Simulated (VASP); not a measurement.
# NbRu (Pm-3m) in VASP: single point with r2SCAN

Aim: the single point of NbRu with r2SCAN.

Everything below comes from runs of VASP 6.6.1. Logs are shortened: lines on timing, memory, paths and dates and some standing lists are left out, and cuts for length are marked.

### 1 The cell of the first run

Symmetry: Pm-3m, No. 221, cubic system. The conventional cell has a = 3.158 Å, b = 3.158 Å, c = 3.158 Å, α = 90.00°, β = 90.00°, γ = 90.00°. Nb (site symmetry m-3m) has 8 Ru at 2.74 Å and 6 Nb at 3.16 Å within 3.6 Å. Within 3.6 Å of Ru (site symmetry m-3m) lie 8 Nb at 2.74 Å and 6 Ru at 3.16 Å.

### 2 Single point, r2SCAN, collinear spin, ferromagnetic start

POSCAR

```
NbRu
1.0
    3.1584054387      0.0000000000      0.0000000000
    0.0000000000      3.1584054387      0.0000000000
    0.0000000000      0.0000000000      3.1584054387
Nb Ru
1 1
Direct
    0.0000000000      0.0000000000      0.0000000000
    0.5000000000      0.5000000000      0.5000000000
```

INCAR.step1

```
SYSTEM = NbRu
PREC = Accurate
ENCUT = 550
ISMEAR = 0
SIGMA = 0.1
LREAL = .False.
LASPH = .True.
NELM = 200
ISPIN = 2
MAGMOM = 2 3
LMAXMIX = 4
NBANDS = 24
GGA = PE
ALGO = Normal
EDIFF = 1E-5
LWAVE = .True.
LCHARG = .False.
GGA_COMPAT = .False.
```

INCAR.step2

```
SYSTEM = NbRu
PREC = Accurate
ENCUT = 550
EDIFF = 1E-6
ISMEAR = 0
SIGMA = 0.1
LREAL = .False.
LASPH = .True.
NELM = 200
ALGO = Normal
ISIF = 2
LWAVE = .False.
LCHARG = .False.
ISPIN = 2
MAGMOM = 2 3
LORBIT = 11
LMAXMIX = 4
METAGGA = R2SCAN
LMIXTAU = .True.
NBANDS = 24
ISTART = 1
GGA_COMPAT = .False.
```

KPOINTS

```
Automatic mesh
0
Gamma
  12 12 12
  0 0 0
```

Potentials or basis: VASP PAW PBE potentials, release 64 (Nb_sv, Ru_pv).

The run is started by

```console
$ cat potpaw_PBE.64/Nb_sv/POTCAR potpaw_PBE.64/Ru_pv/POTCAR > POTCAR
$ cp INCAR.step1 INCAR
$ mpirun -np 1 vasp_std > vasp.out
$ cp INCAR.step2 INCAR
$ mpirun -np 1 vasp_std > vasp.out
```

OUTCAR:

```text
SYSTEM = NbRu
   PREC = Accurate
   ENCUT = 550
   EDIFF = 1E-6
   ISMEAR = 0
   LREAL = .False.
   LASPH = .True.
   NELM = 200
   ISIF = 2
   ISPIN = 2
   LORBIT = 11
   METAGGA = R2SCAN
   ISTART = 1

 ion  position               nearest neighbor table
   1  0.000  0.000  0.000-   2 2.74   2 2.74   2 2.74   2 2.74   2 2.74   2 2.74   2 2.74   2 2.74

   2  0.500  0.500  0.500-   1 2.74   1 2.74   1 2.74   1 2.74   1 2.74   1 2.74   1 2.74   1 2.74

  LATTYP: Found a simple cubic cell.
 ALAT       =     3.1584054387

  Lattice vectors:

 A1 = (   3.1584054387,   0.0000000000,   0.0000000000)
 A2 = (   0.0000000000,   3.1584054387,   0.0000000000)
 A3 = (   0.0000000000,   0.0000000000,   3.1584054387)

Analysis of symmetry for initial positions (statically):
=====================================================================
 Subroutine PRICEL returns:
 Original cell was already a primitive cell.

 Routine SETGRP: Setting up the symmetry group for a
 simple cubic supercell.

 Subroutine GETGRP returns: Found 48 space group operations
 (whereof 48 operations were pure point group operations)
 out of a pool of 48 trial point group operations.

The static configuration has the point symmetry O_h .

Analysis of symmetry for dynamics (positions and initial velocities):
=====================================================================
 Subroutine PRICEL returns:
 Original cell was already a primitive cell.

 Routine SETGRP: Setting up the symmetry group for a
 simple cubic supercell.

 Subroutine GETGRP returns: Found 48 space group operations
 (whereof 48 operations were pure point group operations)
 out of a pool of 48 trial point group operations.

The dynamic configuration has the point symmetry O_h .

Analysis of structural, dynamic, and magnetic symmetry:
=====================================================================
 Subroutine PRICEL returns:
 Original cell was already a primitive cell.

 Routine SETGRP: Setting up the symmetry group for a
 simple cubic supercell.

 Subroutine GETGRP returns: Found 48 space group operations
 (whereof 48 operations were pure point group operations)
 out of a pool of 48 trial point group operations.

The overall configuration has the point symmetry O_h .

 Subroutine INISYM returns: Found 48 space group operations
 (whereof 48 operations are pure point group operations),
 and found     1 'primitive' translations

----------------------------------------------------------------------------------------

                                     Primitive cell

  volume of cell :      31.5068

  direct lattice vectors                    reciprocal lattice vectors
[... 108 lines left out ...]
  volume/ion in A,a.u.               =      15.75       106.31
  Fermi-wavevector in a.u.,A,eV,Ry     =   1.554992  2.938509 32.898896  2.418001
  Thomas-Fermi vector in A             =   2.658998
   LORBIT       =     11    0 simple, 1 ext, 2 COOP (PROOUT), +10 PAW based schemes
   METAGGA = R2SCAN    functional components
   LHFCALC =     F    Hartree Fock is set to
   AEXX    =    0.0000 exact exchange contribution
   IVDW    =     0    specifies the selected vdW correction
   LEPSILON=     F    determine dielectric tensor
   LRPA    =     F    only Hartree local field effects (RPA)
 spin polarized calculation
 Gauss-broadening in eV      SIGMA  =   0.10
  energy-cutoff  :      550.00
  volume of cell :       31.51
 maximum number of plane-waves:       942
   NGX = 13   NGY = 13   NGZ = 13

 number of electron      26.9999994 magnetization       0.0013180

 number of electron      26.9999994 magnetization      -0.0001841

 Free energy of the ion-electron system (eV)
  ---------------------------------------------------
  ext. energy  EPLUGINS =         0.00000000
  ---------------------------------------------------
  free energy    TOTEN  =       -50.69399460 eV

  energy without entropy =      -50.67688531  energy(sigma->0) =      -50.68543996

 E-fermi :  12.7792     XC(G=0): -14.4205

 val. band max:       12.7785704997   @ k =   0.5000   0.4167   0.2500
 cond. band min:      12.7837205202   @ k =   0.3333   0.3333   0.0000
 fundamental gap:      0.0051500205
 Fermi energy:        12.7791517931

 spin component 1

 k-point     1 :       0.0000    0.0000    0.0000
  band No.  band energies     occupation
      1     -44.7508      1.00000
      2     -31.8271      1.00000
      3     -31.8271      1.00000
      4     -31.8271      1.00000
      5     -19.8785      1.00000
      6     -19.8785      1.00000
[... 637 lines left out ...]
     23      26.1400      0.00000
     24      27.3844      0.00000

 [... further k-points ...]

 spin component 2

 k-point     1 :       0.0000    0.0000    0.0000
  band No.  band energies     occupation
      1     -44.7509      1.00000
      2     -31.8273      1.00000
      3     -31.8273      1.00000
      4     -31.8273      1.00000
      5     -19.8786      1.00000
      6     -19.8786      1.00000
[... 637 lines left out ...]
     23      26.1400      0.00000
     24      27.3844      0.00000

 [... further k-points ...]
[... 5 lines left out ...]
  --------------------------------------------------------------------------------------
  -------------------------------------------------------------------------------------
  Total        0.0620605      0.0620605      0.0620605     -0.0000000     -0.0000000      0.0000000
  in kB        3.1558925      3.1558925      3.1558925     -0.0000000     -0.0000000      0.0000000
  external PRESSURE =       3.1558925 kB  Pullay stress =       0.0000000 kB

 VOLUME and BASIS-vectors are now :
 -----------------------------------------------------------------------------
  energy-cutoff  :      550.00
  volume of cell :       31.51
      direct lattice vectors                 reciprocal lattice vectors
     3.158405439  0.000000000  0.000000000     0.316615463  0.000000000  0.000000000
     0.000000000  3.158405439  0.000000000     0.000000000  0.316615463  0.000000000
     0.000000000  0.000000000  3.158405439     0.000000000  0.000000000  0.316615463

 POSITION                                       TOTAL-FORCE (eV/Angst)
 -----------------------------------------------------------------------------------
      0.00000      0.00000      0.00000         0.000000      0.000000      0.000000
      1.57920      1.57920      1.57920         0.000000      0.000000      0.000000
 -----------------------------------------------------------------------------------
    total drift:                                0.000000      0.000000     -0.000000

  FREE ENERGIE OF THE ION-ELECTRON SYSTEM (eV)
  ---------------------------------------------------
  free  energy   TOTEN  =       -50.6939945995 eV

  energy  without entropy=      -50.6768853110  energy(sigma->0) =      -50.68543996

 total charge

# of ion       s       p       d       tot
------------------------------------------
    1        2.220   6.044   2.314  10.578
    2        0.408   6.263   6.045  12.716
--------------------------------------------------
tot          2.628  12.306   8.359  23.294

 magnetization (x)

# of ion       s       p       d       tot
------------------------------------------
    1       -0.000   0.000  -0.000  -0.000
    2       -0.000   0.000  -0.000  -0.000
--------------------------------------------------
tot         -0.000   0.000  -0.000  -0.000
```

OSZICAR.step1:

```text
N       E                     dE             d eps       ncg     rms          rms(c)
DAV:   1     0.303306901827E+03    0.30331E+03   -0.15891E+04  8064   0.127E+03
DAV:   2    -0.932505947305E+01   -0.31263E+03   -0.30177E+03  8800   0.441E+02
DAV:   3    -0.189368007552E+02   -0.96117E+01   -0.93483E+01 12008   0.754E+01
DAV:   4    -0.193895529722E+02   -0.45275E+00   -0.45075E+00 11312   0.122E+01
DAV:   5    -0.193989557356E+02   -0.94028E-02   -0.93983E-02 10496   0.176E+00    0.182E+01
DAV:   6    -0.198504469324E+02   -0.45149E+00   -0.16865E+00 11608   0.114E+01    0.572E+00
DAV:   7    -0.198140256888E+02    0.36421E-01   -0.77481E-01  9896   0.599E+00    0.348E+00
DAV:   8    -0.198151678991E+02   -0.11422E-02   -0.49510E-01 12376   0.376E+00    0.213E+00
DAV:   9    -0.197880606354E+02    0.27107E-01   -0.13527E-01  9480   0.197E+00    0.106E+00
DAV:  10    -0.197893467770E+02   -0.12861E-02   -0.45493E-03  9904   0.595E-01    0.510E-01
DAV:  11    -0.197902764049E+02   -0.92963E-03   -0.37568E-03  9224   0.485E-01    0.986E-02
DAV:  12    -0.197903776246E+02   -0.10122E-03   -0.27958E-04 12144   0.118E-01    0.464E-02
DAV:  13    -0.197904059995E+02   -0.28375E-04   -0.40012E-05  7176   0.402E-02    0.301E-02
DAV:  14    -0.197904325744E+02   -0.26575E-04   -0.88054E-05  8640   0.460E-02    0.223E-02
DAV:  15    -0.197904455456E+02   -0.12971E-04   -0.32749E-05  4688   0.244E-02    0.190E-02
DAV:  16    -0.197904682107E+02   -0.22665E-04   -0.12866E-04  9648   0.443E-02    0.144E-02
DAV:  17    -0.197904885318E+02   -0.20321E-04   -0.21377E-04  9040   0.552E-02    0.883E-03
DAV:  18    -0.197904958959E+02   -0.73641E-05   -0.63927E-05  7664   0.313E-02
   1 F= -.19790496E+02 E0= -.19781754E+02  d E =-.174848E-01  mag=     0.0069
```

It took 9.4 min on 1 thread of Oxide Virtual Turin-like, shared host; peak memory 0.2 GiB.

Results:

```yaml
Free_energy: -50.6940 eV
Pressure: 0.3 GPa
Net_moment: 0.00 μB per cell
Valence_electrons_inside_the_program's_atomic_spheres: Nb 10.58; Ru 12.72
```

Levels at points of the mesh, in eV from the Fermi level:
Spin up:
| k point | band 11 | band 12 | band 13 | band 14 | band 15 | band 16 |
| --- | --- | --- | --- | --- | --- | --- |
| (0.00, 0.00, 0.00) | -2.55 | -2.55 | -2.55 | 0.90 | 0.90 | 3.55 |
| (0.50, 0.00, 0.00) | -2.54 | -2.51 | -2.51 | -1.53 | -0.29 | -0.29 |
| (0.50, 0.50, 0.00) | -4.31 | -0.25 | 0.12 | 0.95 | 0.95 | 1.38 |
| (0.50, 0.50, 0.50) | -3.14 | -3.14 | -3.14 | -0.17 | -0.17 | 3.59 |
Spin down:
```
           k point  band 11  band 12  band 13  band 14  band 15  band 16
(0.00, 0.00, 0.00)    -2.55    -2.55    -2.55     0.90     0.90     3.55
(0.50, 0.00, 0.00)    -2.54    -2.51    -2.51    -1.53    -0.29    -0.29
(0.50, 0.50, 0.00)    -4.31    -0.25     0.12     0.95     0.95     1.38
(0.50, 0.50, 0.50)    -3.14    -3.14    -3.14    -0.17    -0.17     3.59
```

Caveat: the PAW data sets were made with another functional, which shifts forces and pressure a little.
